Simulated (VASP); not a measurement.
# MoRuC2: structure and properties in VASP, part 2 of 4

Wanted: the relaxed cell of MoRuC2 and its properties. The cell is invented: it takes the structure of a Materials Project entry for MoWC2 (space group 25 there), with some of its atoms replaced by other elements, volume scaled by an estimate. It may not be a known or stable phase. The atoms of the start are displaced at random from the sites of a Pmm2 cell.

VASP 6.6.1; TPSS with D3(BJ); plane waves and PAW (Ru_pv, Mo_sv, C); invented cell.

Still holding for the runs below: The k-mesh is coarse for a metal.

So far. Step 2 (Rough relaxation of the start cell): It ends with a largest force of 0.012 eV/Å and a pressure of -0.14 GPa.

## Step 3: Relaxing cell and atoms (TPSS + D3(BJ))

Properties are meant for the cell that this level of theory prefers, so cell and atoms are relaxed first (ISIF = 3) until forces and stress are small; EDIFFG sets the threshold.

The input, INCAR:

```
SYSTEM = MoRuC2
PREC = Accurate
ENCUT = 520
EDIFF = 1E-06
NELM = 100
ISMEAR = -1
SIGMA = 0.05
LREAL = .FALSE.
ALGO = Normal
METAGGA = TPSS
IVDW = 12
LASPH = .TRUE.
NBANDS = 24
LORBIT = 11
LWAVE = .FALSE.
LCHARG = .FALSE.
KPAR = 2
IBRION = 2
NSW = 60
ISIF = 3
EDIFFG = -0.01
```

The input, POSCAR:

```
MoRuC2
1.0
    2.7849517000      0.0000000000      0.0000000000
    0.0000000000      2.8557667100      0.0000000000
    0.0000000000      0.0000000000      4.9387014300
Ru Mo C
1 1 2
Direct
    0.0000000000      0.0000000000      0.6676656570
    0.0000000000      0.5000000000      0.1657126940
    0.5000000000      0.0000000000      0.0084201460
    0.5000000000      0.5000000000      0.4981365030
```

The input, KPOINTS:

```
Automatic mesh
0
Gamma
8 8 5
0 0 0
```

Potentials, in the order of the species: Ru_pv, Mo_sv and C (PBE family, release 64).

The cell reached was symmetrised within 0.01 Å before this step, which raises the operations from 1 to 4, which the run then keeps.

On the command line:

```console
> mpirun -np 2 vasp_std
```

Log:

```text
[banner, memory and clock lines left out]
running    2 mpi-ranks, on    1 nodes
 distrk:  each k-point on    1 cores,    2 groups
 distr:  one band on    1 cores,    1 groups

 POSCAR found type information on POSCAR RuMoC
 POSCAR found :  3 types and       4 ions
 [... a notice as in an earlier step ...]

 LDA part: xc-table for (None), standard interpolation
 POSCAR, INCAR and KPOINTS ok, starting setup
 FFT: planning ... GRIDC
 FFT: planning ... GRID_SOFT
 FFT: planning ... GRID
 WAVECAR not read
 entering main loop
       N       E                     dE             d eps       ncg     rms          rms(c)
DAV:   1     0.471348763570E+03    0.47135E+03   -0.24685E+04  5408   0.232E+03
DAV:   2     0.596353436650E+02   -0.41171E+03   -0.39709E+03  4336   0.597E+02
DAV:   3     0.232918602043E+02   -0.36343E+02   -0.35573E+02  6272   0.254E+02
DAV:   4     0.218532635081E+02   -0.14386E+01   -0.14207E+01  4880   0.401E+01
DAV:   5     0.217608584171E+02   -0.92405E-01   -0.92166E-01  6400   0.133E+01    0.700E+01
DAV:   6    -0.629600368484E+02   -0.84721E+02   -0.56656E+02  3712   0.259E+02    0.240E+01
DAV:   7    -0.603609172978E+02    0.25991E+01   -0.64008E+01  4000   0.698E+01    0.135E+01
DAV:   8    -0.578165718445E+02    0.25443E+01   -0.18371E+01  4512   0.281E+01    0.549E+00
DAV:   9    -0.578386993795E+02   -0.22128E-01   -0.77559E-01  4040   0.595E+00    0.365E+00
DAV:  10    -0.578129668042E+02    0.25733E-01   -0.12249E-01  4152   0.326E+00    0.116E+00
DAV:  11    -0.578053798646E+02    0.75869E-02   -0.46696E-02  4888   0.193E+00    0.457E-01
DAV:  12    -0.578051160121E+02    0.26385E-03   -0.49198E-03  4224   0.675E-01    0.346E-01
DAV:  13    -0.578048885183E+02    0.22749E-03   -0.70380E-04  4344   0.236E-01    0.109E-01
DAV:  14    -0.578048723324E+02    0.16186E-04   -0.49381E-05  4304   0.534E-02    0.476E-02
DAV:  15    -0.578048536908E+02    0.18642E-04   -0.42896E-05  3928   0.563E-02    0.170E-02
DAV:  16    -0.578048535550E+02    0.13588E-06   -0.74265E-07  2520   0.719E-03
   1 F= -.60331305E+02 E0= -.60322615E+02  d E =-.603313E+02
 curvature:   0.00 expect dE= 0.000E+00 dE for cont linesearch  0.000E+00
 trial: gam= 0.00000 g(F)=  0.141E-02 g(S)=  0.230E-03 ort = 0.000E+00 (trialstep = 0.100E+01)
 search vector abs. value=  0.164E-02
 bond charge predicted
       N       E                     dE             d eps       ncg     rms          rms(c)
DAV:   1    -0.578000936636E+02    0.47600E-02   -0.40063E-01  3608   0.700E+00    0.506E-01
DAV:   2    -0.578014024631E+02   -0.13088E-02   -0.24996E-02  4416   0.151E+00    0.293E-01
DAV:   3    -0.578005249446E+02    0.87752E-03   -0.86609E-03  4352   0.716E-01    0.160E-01
DAV:   4    -0.578002033691E+02    0.32158E-03   -0.19186E-03  4384   0.292E-01    0.588E-02
DAV:   5    -0.578001960186E+02    0.73505E-05   -0.15196E-04  3784   0.941E-02    0.270E-02
DAV:   6    -0.578002028878E+02   -0.68692E-05   -0.69452E-06  4712   0.201E-02    0.149E-02
DAV:   7    -0.578002059461E+02   -0.30583E-05   -0.24679E-06  3472   0.103E-02    0.239E-03
DAV:   8    -0.578002062711E+02   -0.32500E-06   -0.24732E-07  1864   0.399E-03
   2 F= -.60331530E+02 E0= -.60322727E+02  d E =-.224812E-03
[...]
3 F= -.60331784E+02 E0= -.60323032E+02  d E =-.478597E-03
[...]
4 F= -.60331814E+02 E0= -.60322976E+02  d E =-.297348E-04
[...]
5 F= -.60331838E+02 E0= -.60323036E+02  d E =-.543739E-04
[...]
6 F= -.60331846E+02 E0= -.60323038E+02  d E =-.735165E-05
 trial-energy change:   -0.000007  1 .order   -0.000004   -0.000056    0.000047
 step:   0.4564(harm=  0.4564)  dis= 0.00048  next Energy=   -60.331853 (dE=-0.151E-04)
 bond charge predicted
       N       E                     dE             d eps       ncg     rms          rms(c)
DAV:   1    -0.578036004279E+02   -0.83720E-03   -0.31037E-03  3616   0.650E-01    0.752E-02
DAV:   2    -0.578035921331E+02    0.82947E-05   -0.36319E-04  3920   0.176E-01    0.404E-02
DAV:   3    -0.578035721649E+02    0.19968E-04   -0.18524E-04  4288   0.103E-01    0.249E-02
DAV:   4    -0.578035638874E+02    0.82775E-05   -0.43807E-05  4352   0.442E-02    0.797E-03
DAV:   5    -0.578035628346E+02    0.10528E-05   -0.34860E-06  3192   0.142E-02    0.462E-03
DAV:   6    -0.578035622044E+02    0.63021E-06   -0.20340E-07  1800   0.405E-03
   7 F= -.60331856E+02 E0= -.60323051E+02  d E =-.180664E-04
 curvature:  -0.34 expect dE=-0.270E-06 dE for cont linesearch -0.226E-07
 trial: gam= 0.02372 g(F)=  0.319E-06 g(S)=  0.476E-06 ort =-0.256E-05 (trialstep = 0.766E+00)
 search vector abs. value=  0.729E-06
 reached required accuracy - stopping structural energy minimisation
```

It took 7.9 min on 2 MPI ranks of Intel Xeon Platinum 8488C (Sapphire Rapids), shared host; peak memory 0.47 GiB; 16 min of CPU time.

From OUTCAR (step 3):

```text
  LATTYP: Found a simple orthorhombic cell.
 ALAT       =     2.7849517000
 B/A-ratio  =     1.0254277336
 C/A-ratio  =     1.7733526330

 Subroutine GETGRP returns: Found  4 space group operations
 (whereof  4 operations were pure point group operations)

The static configuration has the point symmetry C_2v.

 Found     75 irreducible k-points:

   k-points           NKPTS =     75   k-points in BZ     NKDIM =     75   number of bands    NBANDS=     24

   dimension x,y,z NGX =    24 NGY =   24 NGZ =   40
   dimension x,y,z NGXF=    48 NGYF=   48 NGZF=   80

   ENCUT  =  520.0 eV  38.22 Ry    6.18 a.u.   5.18  5.31  9.18*2*pi/ulx,y,z

   NELECT =      36.0000    total number of electrons

 Edisp (eV)   -2.52908

 E-fermi :  13.0727

 k-point     1 :       0.0000    0.0000    0.0000
  band No.  band energies     occupation
    ...
     14       8.2917      2.00000
     15       8.5434      2.00000
     16      11.5969      2.00000
     17      11.6824      2.00000
     18      12.4063      2.00000
     19      13.2578      0.04815
     20      14.4838      0.00000
     21      14.4996      0.00000
     22      15.2471      0.00000
     23      17.4226      0.00000
    ...

 k-point     2 :       0.1250    0.0000    0.0000
  band No.  band energies     occupation
    ...
     15       9.4212      2.00000
     16      10.0709      2.00000
     17      12.1815      2.00000
     18      12.2268      2.00000
     19      12.6029      1.99983
     20      14.3011      0.00000
     21      14.9763      0.00000
     22      15.1925      0.00000
     23      17.5587      0.00000
     24      17.7960      0.00000

 Edisp (eV)   -2.52829

  Total       0.00082     0.00574    -0.00241     0.00000     0.00000     0.00000
  in kB       0.03358     0.23444    -0.09830     0.00000     0.00000     0.00000
  external pressure =        0.06 kB  Pullay stress =        0.00 kB

  energy-cutoff  :      520.00
  volume of cell :       39.25
      direct lattice vectors                 reciprocal lattice vectors
     2.784094435  0.000000000  0.000000000     0.359183219  0.000000000  0.000000000
     0.000000000  2.852399512  0.000000000     0.000000000  0.350582026  0.000000000
     0.000000000  0.000000000  4.942553832     0.000000000  0.000000000  0.202324554

 POSITION                                       TOTAL-FORCE (eV/Angst)
 -----------------------------------------------------------------------------------
      0.00000      0.00000      3.29926         0.000000      0.000000      0.001905
      0.00000      1.42620      0.82313         0.000000      0.000000     -0.001339
      1.39205      0.00000      0.03761         0.000000      0.000000      0.000437
      1.39205      1.42620      2.46270         0.000000      0.000000     -0.001004
 -----------------------------------------------------------------------------------
    total drift:                                0.000000      0.000000      0.000171

  FREE ENERGIE OF THE ION-ELECTRON SYSTEM (eV)
  ---------------------------------------------------
  free  energy   TOTEN  =       -60.3318564584 eV

  energy  without entropy=      -60.3142449101  energy(sigma->0) =      -60.32305068

 total charge
# of ion       s       p       d       tot
------------------------------------------
    1        0.338   6.364   6.020  12.723
    2        2.324   6.283   4.088  12.696
    3        0.897   1.518   0.000   2.415
    4        0.894   1.463   0.000   2.357
--------------------------------------------------
tot          4.453  15.629  10.108  30.190

[... 1 part as in an earlier step ...]

[... 7 further parts left out ...]
```

CONTCAR:

```
MoRuC2
   1.00000000000000
     2.7840944353844019    0.0000000000000000    0.0000000000000000
     0.0000000000000000    2.8523995121688839    0.0000000000000000
     0.0000000000000000    0.0000000000000000    4.9425538316455997
  Ru              Mo              C
     1     1     2
Direct
     0.0000000000000000    0.0000000000000000    0.6675221601204564
     0.0000000000000000    0.5000000000000000    0.1665390079407000
     0.5000000000000000    0.0000000000000000    0.0076089112280618
     0.5000000000000000    0.5000000000000000    0.4982649207107787
```

The run keeps the 4 symmetry operations of its start, so it cannot find a distortion of lower symmetry.

Relaxation path:

| step | energy less that of the first step (eV) | largest force (eV/Å) | pressure (GPa) | volume (Å³) |
| --- | --- | --- | --- | --- |
| 1 | 0.0000 | 0.1387 | -0.21 | 39.28 |
| 2 | -0.0002 | 0.1126 | 0.48 | 39.20 |
| 3 | -0.0005 | 0.0323 | 0.18 | 39.24 |
| 4 | -0.0005 | 0.0140 | -0.33 | 39.28 |
| 5 | -0.0005 | 0.0154 | -0.15 | 39.26 |
| 6 | -0.0005 | 0.0094 | 0.11 | 39.24 |
| 7 | -0.0006 | 0.0019 | 0.01 | 39.25 |

| conventional cell, symmetrised | before | after | change |
| --- | --- | --- | --- |
| a (Å) | 2.785 | 2.784 | -0.0 % |
| b (Å) | 2.856 | 2.852 | -0.1 % |
| c (Å) | 4.939 | 4.943 | +0.1 % |
| volume (Å³/atom) | 9.82 | 9.81 | -0.1 % |

Final coordinates:

```xyz
4
Lattice="2.7841 0.0000 0.0000 0.0000 2.8524 0.0000 0.0000 0.0000 4.9426" Properties=species:S:1:pos:R:3 pbc="T T T"
Ru    0.0000    0.0000    3.2993
Mo    0.0000    1.4262    0.8231
C     1.3920    0.0000    0.0376
C     1.3920    1.4262    2.4627
```

Numbers from this step:

* irreducible k-points: 75
* symmetry operations: 4
* free energy (TOTEN): -60.3319 eV
* energy at zero smearing: -60.3231 eV
* Fermi energy: 13.07 eV
* pressure: 0.005657 GPa
* SCF cycles over all ionic steps: 59

It ends with a largest force of 0.002 eV/Å and a pressure of 0.01 GPa.

(Part 2 of 4 ends here.)

[Lines on the potential files, build, host, timing and source positions are cut from VASP's logs without a mark.]

[Logs are printed without paths, hosts, clocks, repeated set-up lines and the standing remarks that a program may print on its own settings, such as how far it seeks lower states.]

[Hosts, paths, dates, database ids (printed as entryN), source tags and the programs' standing remarks are cut or masked in the printed files.]

[A measured line is paired with the nearest computed mode of its activity, which favours agreement.]

[In band tables of VASP the shares of atoms and orbitals are scaled to a sum of 1 inside the atoms' spheres.]
